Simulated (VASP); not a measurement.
# Ca3Y (Pm-3m) in VASP: further runs, part 2 of 2

VASP 6.6.1. The steps go on from the part before.

**3. Single point, PBEsol**

INCAR

```
ALGO = Normal ; EDIFF = 1E-6
ENCUT = 500 ; GGA = PS
GGA_COMPAT = F ; ISIF = 2
ISMEAR = 1 ; LASPH = T
LCHARG = F ; LREAL = F
LWAVE = F ; NBANDS = 28
NELM = 120 ; PREC = Accurate
SIGMA = 0.3
```

KPOINTS

```
k-points
0
Gamma
  5 5 5
```

POSCAR

```
Ca3Y
1.0
    5.4128070000      0.0000000000      0.0000000000
    0.0000000000      5.4128070000      0.0000000000
    0.0000000000      0.0000000000      5.4128070000
Ca Y
3 1
Direct
    0.0000000000      0.5000000000      0.5000000000
    0.5000000000      0.0000000000      0.5000000000
    0.5000000000      0.5000000000      0.0000000000
    0.0000000000      0.0000000000      0.0000000000
```

Potentials or basis: VASP PAW PBE potentials, release 64 (Ca_sv, Y_sv).

Launch:

```sh
cat potpaw_PBE.64/Ca_sv/POTCAR potpaw_PBE.64/Y_sv/POTCAR > POTCAR
mpirun -np 1 vasp_std > vasp.out
```

OUTCAR:

```text
EDIFF = 1E-6
   ENCUT = 500
   GGA = PS
   ISIF = 2
   ISMEAR = 1
   LASPH = T
   LREAL = F
   NELM = 120
   PREC = Accurate

 ion  position               nearest neighbor table
   1  0.000  0.500  0.500-
   2  0.500  0.000  0.500-
   3  0.500  0.500  0.000-
   4  0.000  0.000  0.000-

  LATTYP: Found a simple cubic cell.
 ALAT       =     5.4128070000

  Lattice vectors:

 A1 = (   5.4128070000,   0.0000000000,   0.0000000000)
 A2 = (   0.0000000000,   5.4128070000,   0.0000000000)
 A3 = (   0.0000000000,   0.0000000000,   5.4128070000)

Analysis of symmetry for initial positions (statically):
=====================================================================
 Subroutine PRICEL returns:
 Original cell was already a primitive cell.

 Routine SETGRP: Setting up the symmetry group for a
 simple cubic supercell.

[... 150 lines left out ...]
  ext. energy  EPLUGINS =         0.00000000
  ---------------------------------------------------
  free energy    TOTEN  =       -12.64779047 eV

  energy without entropy =      -12.63226351  energy(sigma->0) =      -12.64261482

 E-fermi :   2.1291     XC(G=0):  -8.2208

 val. band max:        2.0960242479   @ k =   0.4000   0.4000   0.2000
 cond. band min:       2.1785412015   @ k =   0.4000   0.4000   0.4000
 fundamental gap:      0.0825169537
 Fermi energy:         2.1291096552

 k-point     1 :       0.0000    0.0000    0.0000
  band No.  band energies     occupation
      1     -41.4825      2.00000
      2     -39.4025      2.00000
      3     -39.3838      2.00000
      4     -39.3838      2.00000
      5     -21.4392      2.00000
      6     -21.4392      2.00000
[... 299 lines left out ...]
     27       3.9638     -0.00000
     28       4.2366     -0.00000

------------------------ aborting loop because EDIFF is reached ----------------------------------------

  FORCE on cell =-STRESS in cart. coord.  units (eV):
  Direction    XX          YY          ZZ          XY          YZ          ZX
  --------------------------------------------------------------------------------------
  -------------------------------------------------------------------------------------
  Total       -1.0454199     -1.0454199     -1.0454199     -0.0000000     -0.0000000      0.0000000
  in kB      -10.5616971    -10.5616971    -10.5616971     -0.0000000     -0.0000000      0.0000000
  external PRESSURE =     -10.5616971 kB  Pullay stress =       0.0000000 kB

 VOLUME and BASIS-vectors are now :
 -----------------------------------------------------------------------------
  energy-cutoff  :      500.00
  volume of cell :      158.59
      direct lattice vectors                 reciprocal lattice vectors
     5.412807000  0.000000000  0.000000000     0.184747027  0.000000000  0.000000000
     0.000000000  5.412807000  0.000000000     0.000000000  0.184747027  0.000000000
     0.000000000  0.000000000  5.412807000     0.000000000  0.000000000  0.184747027

 POSITION                                       TOTAL-FORCE (eV/Angst)
 -----------------------------------------------------------------------------------
      0.00000      2.70640      2.70640         0.000000      0.000000      0.000000
      2.70640      0.00000      2.70640         0.000000      0.000000      0.000000
      2.70640      2.70640      0.00000         0.000000      0.000000      0.000000
      0.00000      0.00000      0.00000         0.000000      0.000000      0.000000
 -----------------------------------------------------------------------------------
    total drift:                               -0.000000      0.000000     -0.000000

  FREE ENERGIE OF THE ION-ELECTRON SYSTEM (eV)
  ---------------------------------------------------
  free  energy   TOTEN  =       -12.6477904728 eV

  energy  without entropy=      -12.6322635052  energy(sigma->0) =      -12.64261482
```

Run time: 25 s. Hardware: 1 thread of Intel Xeon Platinum 8559C (Emerald Rapids), shared host; peak memory 0.26 GiB.

Results:

```
Free energy            : -12.6478 eV
Pressure               : -1.1 GPa
Band gap on the k mesh : zero (an odd number of electrons rules out a gap without spin polarisation)
```

Levels at points of the mesh, in eV from the Fermi level:
| k point | band 16 | band 17 | band 18 | band 19 | band 20 | band 21 | band 22 | band 23 | band 24 | band 25 |
| --- | --- | --- | --- | --- | --- | --- | --- | --- | --- | --- |
| (0.00, 0.00, 0.00) | -22.54 | -4.23 | -0.92 | -0.92 | -0.55 | 0.10 | 0.10 | 0.10 | 1.15 | 1.15 |

Caveat: so wide a smearing shifts energies and pressures; the PAW data sets were made with another functional, which shifts forces and pressure a little.

**4. Single point, PBEsol**

INCAR

```
  PREC = Accurate
  ENCUT = 500
  EDIFF = 1E-6
  ISMEAR = 1
  SIGMA = 0.2
  LREAL = False
  LASPH = True
  NELM = 120
  ALGO = Normal
  ISIF = 2
  LWAVE = False
  LCHARG = True
  GGA = PS
  LELF = True
  LVHAR = True
  NBANDS = 28
  GGA_COMPAT = False
```

KPOINTS

```
Automatic mesh
0
Gamma
  5 5 5
```

POSCAR is that of step 3.

Potentials or basis: VASP PAW PBE potentials, release 64 (Ca_sv, Y_sv).

Launch:

```sh
cat potpaw_PBE.64/Ca_sv/POTCAR potpaw_PBE.64/Y_sv/POTCAR > POTCAR
mpirun -np 1 vasp_std > vasp.out
```

OUTCAR:

```text
PREC = Accurate
   ENCUT = 500
   EDIFF = 1E-6
   ISMEAR = 1
   LREAL = False
   LASPH = True
   NELM = 120
   ISIF = 2
   GGA = PS

 ion  position               nearest neighbor table
   1  0.000  0.500  0.500-
   2  0.500  0.000  0.500-
   3  0.500  0.500  0.000-
   4  0.000  0.000  0.000-

  LATTYP: Found a simple cubic cell.
 ALAT       =     5.4128070000

  Lattice vectors:

 A1 = (   5.4128070000,   0.0000000000,   0.0000000000)
 A2 = (   0.0000000000,   5.4128070000,   0.0000000000)
 A3 = (   0.0000000000,   0.0000000000,   5.4128070000)

Analysis of symmetry for initial positions (statically):
=====================================================================
 Subroutine PRICEL returns:
 Original cell was already a primitive cell.

 Routine SETGRP: Setting up the symmetry group for a
 simple cubic supercell.

 Subroutine GETGRP returns: Found 48 space group operations
[... 150 lines left out ...]
  ---------------------------------------------------
  free energy    TOTEN  =       -12.64406862 eV

  energy without entropy =      -12.63980712  energy(sigma->0) =      -12.64264812

 E-fermi :   2.1413     XC(G=0):  -8.2221

 val. band max:        2.0962987666   @ k =   0.4000   0.4000   0.4000
 cond. band min:       2.1745500752   @ k =   0.4000   0.4000   0.4000
 fundamental gap:      0.0782513086
 Fermi energy:         2.1413176008

 k-point     1 :       0.0000    0.0000    0.0000
  band No.  band energies     occupation
      1     -41.4968      2.00000
      2     -39.4129      2.00000
      3     -39.3942      2.00000
      4     -39.3942      2.00000
      5     -21.4522      2.00000
      6     -21.4522      2.00000
[... 299 lines left out ...]
     27       3.9571     -0.00000
     28       4.2294     -0.00000

------------------------ aborting loop because EDIFF is reached ----------------------------------------

  FORCE on cell =-STRESS in cart. coord.  units (eV):
  Direction    XX          YY          ZZ          XY          YZ          ZX
  --------------------------------------------------------------------------------------
  -------------------------------------------------------------------------------------
  Total       -0.9898791     -0.9898791     -0.9898791      0.0000000      0.0000000      0.0000000
  in kB      -10.0005786    -10.0005786    -10.0005786      0.0000000      0.0000000      0.0000000
  external PRESSURE =     -10.0005786 kB  Pullay stress =       0.0000000 kB

 VOLUME and BASIS-vectors are now :
 -----------------------------------------------------------------------------
  energy-cutoff  :      500.00
  volume of cell :      158.59
      direct lattice vectors                 reciprocal lattice vectors
     5.412807000  0.000000000  0.000000000     0.184747027  0.000000000  0.000000000
     0.000000000  5.412807000  0.000000000     0.000000000  0.184747027  0.000000000
     0.000000000  0.000000000  5.412807000     0.000000000  0.000000000  0.184747027

 POSITION                                       TOTAL-FORCE (eV/Angst)
 -----------------------------------------------------------------------------------
      0.00000      2.70640      2.70640         0.000000      0.000000      0.000000
      2.70640      0.00000      2.70640         0.000000      0.000000      0.000000
      2.70640      2.70640      0.00000         0.000000      0.000000      0.000000
      0.00000      0.00000      0.00000         0.000000      0.000000      0.000000
 -----------------------------------------------------------------------------------
    total drift:                               -0.000000      0.000000     -0.000000

  FREE ENERGIE OF THE ION-ELECTRON SYSTEM (eV)
  ---------------------------------------------------
  free  energy   TOTEN  =       -12.6440686159 eV

  energy  without entropy=      -12.6398071224  energy(sigma->0) =      -12.64264812
```

OSZICAR:

```text
N       E                     dE             d eps       ncg     rms          rms(c)
DAV:   1     0.347757425907E+03    0.34776E+03   -0.19517E+04   560   0.129E+03
DAV:   2     0.106272213039E+02   -0.33713E+03   -0.33330E+03   584   0.382E+02
DAV:   3    -0.112772045672E+02   -0.21904E+02   -0.21556E+02   936   0.681E+01
DAV:   4    -0.134625839601E+02   -0.21854E+01   -0.21747E+01   832   0.187E+01
DAV:   5    -0.135716245729E+02   -0.10904E+00   -0.10893E+00   828   0.396E+00    0.163E+01
DAV:   6    -0.126774984650E+02    0.89413E+00   -0.26874E+00   788   0.459E+00    0.134E+01
DAV:   7    -0.126541466092E+02    0.23352E-01   -0.90576E-01   752   0.286E+00    0.493E+00
DAV:   8    -0.126532245360E+02    0.92207E-03   -0.29410E-01   672   0.171E+00    0.128E+00
DAV:   9    -0.126487772104E+02    0.44473E-02   -0.14200E-01   704   0.112E+00    0.723E-01
DAV:  10    -0.126439891214E+02    0.47881E-02   -0.31043E-02   696   0.470E-01    0.243E-01
DAV:  11    -0.126442499576E+02   -0.26084E-03   -0.22171E-03   744   0.157E-01    0.747E-02
DAV:  12    -0.126440667397E+02    0.18322E-03   -0.79815E-04   708   0.846E-02    0.533E-02
DAV:  13    -0.126440695603E+02   -0.28206E-05   -0.50834E-05   732   0.219E-02    0.182E-02
DAV:  14    -0.126440686159E+02    0.94432E-06   -0.61930E-06   556   0.785E-03
   1 F= -.12644069E+02 E0= -.12642648E+02  d E =-.426149E-02
```

Wall time 36 s (1 thread of Intel Xeon Platinum 8559C (Emerald Rapids), shared host); peak memory 0.25 GiB.

Results:

```
Free energy            : -12.6441 eV
Pressure               : -1.0 GPa
Band gap on the k mesh : zero (an odd number of electrons rules out a gap without spin polarisation)
```

Caveat: the PAW data sets were made with another functional, which shifts forces and pressure a little.

**5. Single point, PBEsol**

INCAR

```
SYSTEM = Ca3Y
ALGO = Normal ; EDIFF = 1E-6
ENCUT = 500 ; GGA = PS
GGA_COMPAT = .FALSE. ; ISIF = 2
ISMEAR = 1 ; LASPH = .TRUE.
LCHARG = .FALSE. ; LREAL = .FALSE.
LWAVE = .FALSE. ; NBANDS = 28
NELM = 120 ; PREC = Accurate
SIGMA = 0.1
```

KPOINTS

```
k-points
0
G
  5 5 5
  0 0 0
```

POSCAR is that of step 4.

Launch:

```sh
cat potpaw_PBE.64/Ca_sv/POTCAR potpaw_PBE.64/Y_sv/POTCAR > POTCAR
mpirun -np 1 vasp_std > vasp.out
```

Run time: 28 s. Hardware: 1 thread of Intel Xeon Platinum 8559C (Emerald Rapids), shared host; peak memory 0.25 GiB.

The run converged. Its results:

* Free energy: -12.6427 eV
* Pressure: -0.9 GPa
* Band gap on the k mesh: zero (an odd number of electrons rules out a gap without spin polarisation)

Levels at points of the mesh, in eV from the Fermi level:
```tsv
k point	band 18	band 19	band 20	band 21	band 22	band 23
(0.00, 0.00, 0.00)	-0.93	-0.93	-0.58	0.08	0.08	0.08
```

Caveat: the PAW data sets were made with another functional, which shifts forces and pressure a little.

**6. The runs side by side**

```csv
smearing,gap on the mesh (eV),pressure (GPa)
methfessel-paxton 0.5 eV,none,-1.1
methfessel-paxton 0.3 eV,none,-1.1
methfessel-paxton 0.2 eV,none,-1.0
methfessel-paxton 0.1 eV,none,-0.9
```

Alike in all rows: task single point; level PBEsol; potentials or basis VASP PAW PBE potentials, release 64 (Ca_sv, Y_sv); no spin polarisation; cell as given; k mesh 5 × 5 × 5; cutoff (eV) 500.

Caveats: the PAW data sets were made with another functional, which shifts forces and pressure a little; so wide a smearing shifts energies and pressures (at least some runs).

Total energies depend on the potentials used, so only differences within one code and one set of settings carry meaning.
